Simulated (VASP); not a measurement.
# Ta2O5 (I-42m) in VASP: further runs

Ta2O5 is run at these levels: PBEsol; tasks: single point.

Program: VASP 6.6.1. These are calculated values, not measurements. Logs are shortened: lines on timing, memory, paths and dates and some standing lists are left out, and cuts for length are marked.

## 1. The cell of the first run

The structure is tetragonal, space group I-42m (No. 121). The conventional cell has a = 5.241 Å, b = 5.241 Å, c = 9.583 Å, α = 90.00°, β = 90.00°, γ = 90.00°. Within 2.5 Å of Ta (site symmetry 2mm) lie 5 O at 1.88 to 1.97 Å. O (site symmetry -42m) has 2 Ta at 1.88 Å within 2.5 Å. O (site symmetry m) has 2 Ta at 1.91 to 1.97 Å within 2.5 Å.

## 2. Single point, PBEsol (atoms displaced along a vibrational mode)

File INCAR:

```
SYSTEM = Ta2O5
  ALGO = Normal
  EDIFF = 1E-6
  ENCUT = 600
  GGA = PS
  GGA_COMPAT = .False.
  ISIF = 2
  ISMEAR = 0
  LASPH = .True.
  LCHARG = .True.
  LELF = .True.
  LREAL = .False.
  LVHAR = .True.
  LWAVE = .False.
  NBANDS = 35
  NELM = 120
  PREC = Accurate
  SIGMA = 0.05
```

File KPOINTS:

```
k-points
0
Gamma
  8 8 8
  0 0 0
```

File POSCAR:

```
Ta2O5
1.0
   -2.6203668213      2.6203668213      4.7914432318
    2.6203668213     -2.6203668213      4.7914432318
    2.6203668213      2.6203668213     -4.7914432318
Ta O
2 5
Direct
    0.1966381826      0.1966381826      0.0000000000
    0.8033618174      0.8033618174      0.0000000000
    0.0000000000      0.0000000000      0.0000000000
    0.5123017943      0.0381460609      0.0000000000
    0.0381460609      0.5123017943      0.0000000000
   -0.0381460609     -0.0381460609      0.4741557334
    0.4876982057      0.4876982057      0.5258442666
```

Potentials or basis: VASP PAW PBE potentials, release 64 (Ta_pv, O).

The run is started by

```console
cat potpaw_PBE.64/Ta_pv/POTCAR potpaw_PBE.64/O/POTCAR > POTCAR
mpirun -np 1 vasp_std > vasp.out
```

OUTCAR:

```text
SYSTEM = Ta2O5
   EDIFF = 1E-6
   ENCUT = 600
   GGA = PS
   ISIF = 2
   ISMEAR = 0
   LASPH = .True.
   LREAL = .False.
   NELM = 120
   PREC = Accurate

 ion  position               nearest neighbor table
   1  0.197  0.197  0.000-   3 1.88   4 1.91   5 1.91   6 1.97   7 1.97
   2  0.803  0.803  0.000-   3 1.88   7 1.91   6 1.91   4 1.97   5 1.97
   3  0.000  0.000  0.000-   1 1.88   2 1.88
   4  0.512  0.038  0.000-   1 1.91   2 1.97
   5  0.038  0.512  0.000-   1 1.91   2 1.97
   6  0.962  0.962  0.474-   2 1.91   1 1.97
   7  0.488  0.488  0.526-   2 1.91   1 1.97

  LATTYP: Found a body centered tetragonal cell.
 ALAT       =     5.2407336426
 C/A-ratio  =     1.8285391163

  Lattice vectors:

 A1 = (  -2.6203668213,   2.6203668213,   4.7914432318)
 A2 = (   2.6203668213,  -2.6203668213,   4.7914432318)
 A3 = (   2.6203668213,   2.6203668213,  -4.7914432318)

Analysis of symmetry for initial positions (statically):
=====================================================================
 Subroutine PRICEL returns:
 Original cell was already a primitive cell.

 Routine SETGRP: Setting up the symmetry group for a
 body centered tetragonal supercell.

 Subroutine GETGRP returns: Found  8 space group operations
 (whereof  8 operations were pure point group operations)
 out of a pool of 16 trial point group operations.

The static configuration has the point symmetry D_2d.

Analysis of symmetry for dynamics (positions and initial velocities):
=====================================================================
 Subroutine PRICEL returns:
 Original cell was already a primitive cell.

 Routine SETGRP: Setting up the symmetry group for a
 body centered tetragonal supercell.

 Subroutine GETGRP returns: Found  8 space group operations
 (whereof  8 operations were pure point group operations)
 out of a pool of 16 trial point group operations.

The dynamic configuration has the point symmetry D_2d.

 Subroutine INISYM returns: Found  8 space group operations
 (whereof  8 operations are pure point group operations),
 and found     1 'primitive' translations

----------------------------------------------------------------------------------------

                                     Primitive cell

[... 100 lines left out ...]
   EDIFF  = 0.1E-05   stopping-criterion for ELM
   LREAL  =      F    real-space projection
   EDIFFG = 0.1E-04   stopping-criterion for IOM
   NSW    =      0    number of steps for IOM
   IBRION =     -1    ionic relax: 0-MD 1-quasi-New 2-CG
   NFREE  =      0    steps in history (QN), initial steepest desc. (CG)
   ISIF   =      2    stress and relaxation
   ISYM   =      2    0-nonsym 1-usesym 2-fastsym
   POTIM  = 0.5000    time-step for ionic-motion
   TEBEG  =    0.0;   TEEND  =   0.0 temperature during run
   PSTRESS=    0.0 pullay stress
   NELECT =      52.0000    total number of electrons
   NUPDOWN=      -1.0000    fix difference up-down
   EMIN   =  10.00;   EMAX   =-10.00  energy-range for DOS
   EFERMI =   0.00;   METHOD = LEGACY
   ISMEAR =     0;   SIGMA  =   0.05  broadening in eV -4-tet -1-fermi 0-gaus
   EFERMI_NEDOS =   21; number of points for ismear=-14 and -15
   IALGO  =     38    algorithm
   IMIX   =      4    mixing-type and parameters
     AMIX     =   0.40;   BMIX     =  1.00
     AMIX_MAG =   1.60;   BMIX_MAG =  1.00
  volume/ion in A,a.u.               =      18.80       126.87
  Fermi-wavevector in a.u.,A,eV,Ry     =   1.201321  2.270168 19.635552  1.443172
  Thomas-Fermi vector in A             =   2.337133
   LORBIT       =      0    0 simple, 1 ext, 2 COOP (PROOUT), +10 PAW based schemes
   GGA     = PS    functional components
   LHFCALC =     F    Hartree Fock is set to
   AEXX    =    0.0000 exact exchange contribution
   IVDW    =     0    specifies the selected vdW correction
   LEPSILON=     F    determine dielectric tensor
   LRPA    =     F    only Hartree local field effects (RPA)
 non-spin polarized calculation
 Gauss-broadening in eV      SIGMA  =   0.05
  energy-cutoff  :      600.00
  volume of cell :      131.60
 maximum number of plane-waves:      4427
   NGX = 25   NGY = 25   NGZ = 25

 number of electron      52.0000001 magnetization

 Free energy of the ion-electron system (eV)
  ---------------------------------------------------
  ext. energy  EPLUGINS =         0.00000000
  ---------------------------------------------------
  free energy    TOTEN  =       -70.26651423 eV

  energy without entropy =      -70.26651423  energy(sigma->0) =      -70.26651423

 E-fermi :  -0.2492     XC(G=0):  -8.2437

 val. band max:       -0.4784842335   @ k =   0.5000   0.5000   0.5000
 cond. band min:       1.3781161235   @ k =   0.0000   0.0000   0.0000
 fundamental gap:      1.8566003570
 Fermi energy:        -0.2492220853

 k-point     1 :       0.0000    0.0000    0.0000
  band No.  band energies     occupation
      1     -35.4983      2.00000
      2     -35.3916      2.00000
      3     -35.2730      2.00000
      4     -35.2730      2.00000
      5     -35.1544      2.00000
      6     -35.1544      2.00000
[... 901 lines left out ...]
     34       5.5498      0.00000
     35       6.3604      0.00000

 [... further k-points ...]

------------------------ aborting loop because EDIFF is reached ----------------------------------------

  FORCE on cell =-STRESS in cart. coord.  units (eV):
  Direction    XX          YY          ZZ          XY          YZ          ZX
  --------------------------------------------------------------------------------------
  -------------------------------------------------------------------------------------
  Total       -3.5126133     -3.5126133      0.0311003      0.0000000      0.0000000      0.0000000
  in kB      -42.7651897    -42.7651897      0.3786383      0.0000000      0.0000000      0.0000000
  external PRESSURE =     -28.3839137 kB  Pullay stress =       0.0000000 kB

 VOLUME and BASIS-vectors are now :
 -----------------------------------------------------------------------------
  energy-cutoff  :      600.00
  volume of cell :      131.60
      direct lattice vectors                 reciprocal lattice vectors
    -2.620366821  2.620366821  4.791443232     0.000000000  0.190812979  0.104352692
     2.620366821 -2.620366821  4.791443232     0.190812979  0.000000000  0.104352692
     2.620366821  2.620366821 -4.791443232     0.190812979  0.190812979  0.000000000

 POSITION                                       TOTAL-FORCE (eV/Angst)
 -----------------------------------------------------------------------------------
      0.00000      0.00000      1.88436        -0.000000      0.000000      0.846599
      0.00000      0.00000      7.69853        -0.000000      0.000000     -0.846599
      0.00000      0.00000      0.00000        -0.000000      0.000000     -0.000000
     -1.24246      1.24246      2.63744         0.070086     -0.070086      0.157528
      1.24246     -1.24246      2.63744        -0.070086      0.070086      0.157528
      1.24246      1.24246      6.94545        -0.070086     -0.070086     -0.157528
      1.37790      1.37790      2.15400         0.070086      0.070086     -0.157528
 -----------------------------------------------------------------------------------
    total drift:                               -0.000000     -0.000000      0.000000

  FREE ENERGIE OF THE ION-ELECTRON SYSTEM (eV)
  ---------------------------------------------------
  free  energy   TOTEN  =       -70.2665142259 eV

  energy  without entropy=      -70.2665142259  energy(sigma->0) =      -70.26651423
```

Run time: 13 min. Hardware: 1 thread of Oxide Virtual Turin-like, shared host; peak memory 0.45 GiB.

What came out:

```
Free energy            : -70.2665 eV
Pressure               : -2.8 GPa
Largest force          : 0.847 eV/Å
Band gap on the k mesh : 1.86 eV (least direct gap 1.87 eV)
```

Forces in eV/Å, atoms in the order of the input:
```
Ta   0.000  0.000  0.847
Ta   0.000  0.000 -0.847
O    0.000  0.000  0.000
O    0.070 -0.070  0.158
O   -0.070  0.070  0.158
O   -0.070 -0.070 -0.158
O    0.070  0.070 -0.158
```

Stress tensor (GPa, compression positive):
```
-4.28  0.00  0.00
 0.00 -4.28  0.00
 0.00  0.00  0.04
```

Caveat: the cell differs from its parent crystal (atoms displaced along a vibrational mode); the PAW data sets were made with another functional, which shifts forces and pressure a little; spin-orbit coupling is left out, which moves the levels of the heavy elements.

## 3. Single point, PBEsol (atoms displaced along a vibrational mode)

File INCAR:

```
ALGO = Normal
EDIFF = 1E-6
ENCUT = 600
GGA = PS
GGA_COMPAT = F
ISIF = 2
ISMEAR = 0
LASPH = T
LCHARG = F
LREAL = F
LWAVE = F
NBANDS = 35
NELM = 120
PREC = Accurate
SIGMA = 0.05
```

File KPOINTS:

```
k-points
0
Gamma
  8 8 8
```

File POSCAR:

```
Ta2O5
1.0
   -2.6203668213      2.6203668213      4.7914432318
    2.6203668213     -2.6203668213      4.7914432318
    2.6203668213      2.6203668213     -4.7914432318
Ta O
2 5
Direct
    0.1966381826      0.1966381826      0.0000000000
    0.8033618174      0.8033618174      0.0000000000
    0.0000000000      0.0000000000      0.0000000000
    0.4907736543     -0.0286095457      0.0000000000
   -0.0286095457      0.4907736543      0.0000000000
    0.0286095457      0.0286095457      0.5193831999
    0.5092263457      0.5092263457      0.4806168001
```

Potentials or basis: VASP PAW PBE potentials, release 64 (Ta_pv, O).

The run is started by

```console
cat potpaw_PBE.64/Ta_pv/POTCAR potpaw_PBE.64/O/POTCAR > POTCAR
mpirun -np 1 vasp_std > vasp.out
```

Run time: 13 min. Hardware: 1 thread of Oxide Virtual Turin-like, shared host; peak memory 0.45 GiB.

The run converged. Its results:

```yaml
Free_energy: -70.2111 eV
Pressure: -1.4 GPa
Largest_force: 0.513 eV/Å
Band_gap_on_the_k_mesh: 1.75 eV (least direct gap 1.76 eV)
```

Forces in eV/Å, atoms in the order of the input:
```
Ta   0.000  0.000  0.513
Ta   0.000  0.000 -0.513
O    0.000  0.000  0.000
O   -0.057  0.057 -0.216
O    0.057 -0.057 -0.216
O    0.057  0.057  0.216
O   -0.057 -0.057  0.216
```

Stress tensor (GPa, compression positive):
```
-2.22  0.00  0.00
 0.00 -2.22  0.00
 0.00  0.00  0.29
```

Levels at points of the mesh, in eV from the valence-band top:
| k point | band 23 | band 24 | band 25 | band 26 | band 27 | band 28 | band 29 | band 30 |
| --- | --- | --- | --- | --- | --- | --- | --- | --- |
| (0.00, 0.00, 0.00) | -1.63 | -1.20 | -1.20 | -0.01 | 1.75 | 2.56 | 2.56 | 3.13 |
| (0.50, 0.00, 0.00) | -2.29 | -1.87 | -0.74 | -0.74 | 3.00 | 3.31 | 4.14 | 4.28 |
| (0.50, 0.50, 0.00) | -2.32 | -2.31 | -1.79 | -1.72 | 2.46 | 4.14 | 4.26 | 4.67 |
| (0.50, 0.50, 0.50) | -1.54 | -1.20 | -1.20 | 0.00 | 1.87 | 4.10 | 4.10 | 5.13 |

Caveat: the cell differs from its parent crystal (atoms displaced along a vibrational mode); the PAW data sets were made with another functional, which shifts forces and pressure a little; spin-orbit coupling is left out, which moves the levels of the heavy elements.

## 4. Single point, PBEsol (atoms displaced along a vibrational mode)

File INCAR:

```
  PREC = Accurate
  ENCUT = 600
  EDIFF = 1E-6
  ISMEAR = 0
  SIGMA = 0.05
  LREAL = False
  LASPH = True
  NELM = 120
  ALGO = Normal
  ISIF = 2
  LWAVE = False
  LCHARG = False
  GGA = PS
  NBANDS = 35
  GGA_COMPAT = False
```

File KPOINTS:

```
Automatic mesh
0
Gamma
  8 8 8
```

File POSCAR:

```
Ta2O5
1.0
   -2.6203668213      2.6203668213      4.7914432318
    2.6203668213     -2.6203668213      4.7914432318
    2.6203668213      2.6203668213     -4.7914432318
Ta O
2 5
Direct
    0.1966381826      0.1966381826      0.0000000000
    0.8033618174      0.8033618174      0.0000000000
    0.0000000000      0.0000000000      0.0000000000
    0.5061508971      0.0190730304      0.0000000000
    0.0190730304      0.5061508971      0.0000000000
   -0.0190730304     -0.0190730304      0.4870778667
    0.4938491029      0.4938491029      0.5129221333
```

Potentials or basis: VASP PAW PBE potentials, release 64 (Ta_pv, O).

The run is started by

```console
cat potpaw_PBE.64/Ta_pv/POTCAR potpaw_PBE.64/O/POTCAR > POTCAR
mpirun -np 1 vasp_std > vasp.out
```

OUTCAR:

```text
PREC = Accurate
   ENCUT = 600
   EDIFF = 1E-6
   ISMEAR = 0
   LREAL = False
   LASPH = True
   NELM = 120
   ISIF = 2
   GGA = PS

 ion  position               nearest neighbor table
   1  0.197  0.197  0.000-   3 1.88   4 1.91   5 1.91   7 1.94   6 1.94
   2  0.803  0.803  0.000-   3 1.88   6 1.91   7 1.91   4 1.94   5 1.94
   3  0.000  0.000  0.000-   1 1.88   2 1.88
   4  0.506  0.019  0.000-   1 1.91   2 1.94
   5  0.019  0.506  0.000-   1 1.91   2 1.94
   6  0.981  0.981  0.487-   2 1.91   1 1.94
   7  0.494  0.494  0.513-   2 1.91   1 1.94

[... 1120 lines left out ...]
  -------------------------------------------------------------------------------------
  Total       -0.5124675     -0.5124675      0.3369370      0.0000000     -0.0000000      0.0000000
  in kB       -6.2391638     -6.2391638      4.1021243      0.0000000     -0.0000000      0.0000000
  external PRESSURE =      -2.7920678 kB  Pullay stress =       0.0000000 kB

 VOLUME and BASIS-vectors are now :
 -----------------------------------------------------------------------------
  energy-cutoff  :      600.00
  volume of cell :      131.60
      direct lattice vectors                 reciprocal lattice vectors
    -2.620366821  2.620366821  4.791443232     0.000000000  0.190812979  0.104352692
     2.620366821 -2.620366821  4.791443232     0.190812979  0.000000000  0.104352692
     2.620366821  2.620366821 -4.791443232     0.190812979  0.190812979  0.000000000

 POSITION                                       TOTAL-FORCE (eV/Angst)
 -----------------------------------------------------------------------------------
      0.00000      0.00000      1.88436        -0.000000      0.000000      0.248940
      0.00000      0.00000      7.69853         0.000000      0.000000     -0.248940
      0.00000      0.00000      0.00000         0.000000      0.000000      0.000000
     -1.27632      1.27632      2.51658         0.042189     -0.042189      0.198123
      1.27632     -1.27632      2.51658        -0.042189      0.042189      0.198123
      1.27632      1.27632      7.06631        -0.042189     -0.042189     -0.198123
      1.34404      1.34404      2.27486         0.042189      0.042189     -0.198123
 -----------------------------------------------------------------------------------
    total drift:                               -0.000000     -0.000000     -0.000000

  FREE ENERGIE OF THE ION-ELECTRON SYSTEM (eV)
  ---------------------------------------------------
  free  energy   TOTEN  =       -70.1528742294 eV

  energy  without entropy=      -70.1528742294  energy(sigma->0) =      -70.15287423
```

It took 11 min on 1 thread of Oxide Virtual Turin-like, shared host; peak memory 0.45 GiB.

Results:

- Free energy: -70.1529 eV
- Pressure: -0.3 GPa
- Largest force: 0.249 eV/Å
- Band gap on the k mesh: 1.67 eV

Forces on the atoms (eV/Å):
```
Ta   0.000  0.000  0.249
Ta   0.000  0.000 -0.249
O    0.000  0.000  0.000
O    0.042 -0.042  0.198
O   -0.042  0.042  0.198
O   -0.042 -0.042 -0.198
O    0.042  0.042 -0.198
```

Levels at points of the mesh, in eV from the valence-band top:
```tsv
k point	band 23	band 24	band 25	band 26	band 27	band 28	band 29	band 30
(0.00, 0.00, 0.00)	-1.56	-1.21	-1.21	0.00	1.67	2.22	2.22	2.85
(0.50, 0.00, 0.00)	-2.50	-1.99	-0.79	-0.78	3.00	3.44	4.12	4.20
(0.50, 0.50, 0.00)	-2.33	-2.31	-1.98	-1.88	2.19	4.01	4.09	4.67
(0.50, 0.50, 0.50)	-1.54	-1.22	-1.22	0.00	1.79	3.96	3.96	4.99
```

Caveat: the cell differs from its parent crystal (atoms displaced along a vibrational mode); the PAW data sets were made with another functional, which shifts forces and pressure a little; spin-orbit coupling is left out, which moves the levels of the heavy elements.

## 5. Summary

| cell | gap on the mesh (eV) | pressure (GPa) | largest force (eV/Å) |
| --- | --- | --- | --- |
| as given, atomic positions A | 1.86 | -2.8 | 0.85 |
| as given, atomic positions B | 1.75 | -1.4 | 0.51 |
| as given, atomic positions C | 1.67 | -0.3 | 0.25 |

Alike in all rows: task single point; level PBEsol; potentials or basis VASP PAW PBE potentials, release 64 (Ta_pv, O); no spin polarisation; k mesh 8 × 8 × 8; cutoff (eV) 600; smearing gaussian 0.05 eV.

Caveats: the PAW data sets were made with another functional, which shifts forces and pressure a little; spin-orbit coupling is left out, which moves the levels of the heavy elements.

Total energies depend on the potentials used, so only differences within one code and one set of settings carry meaning.
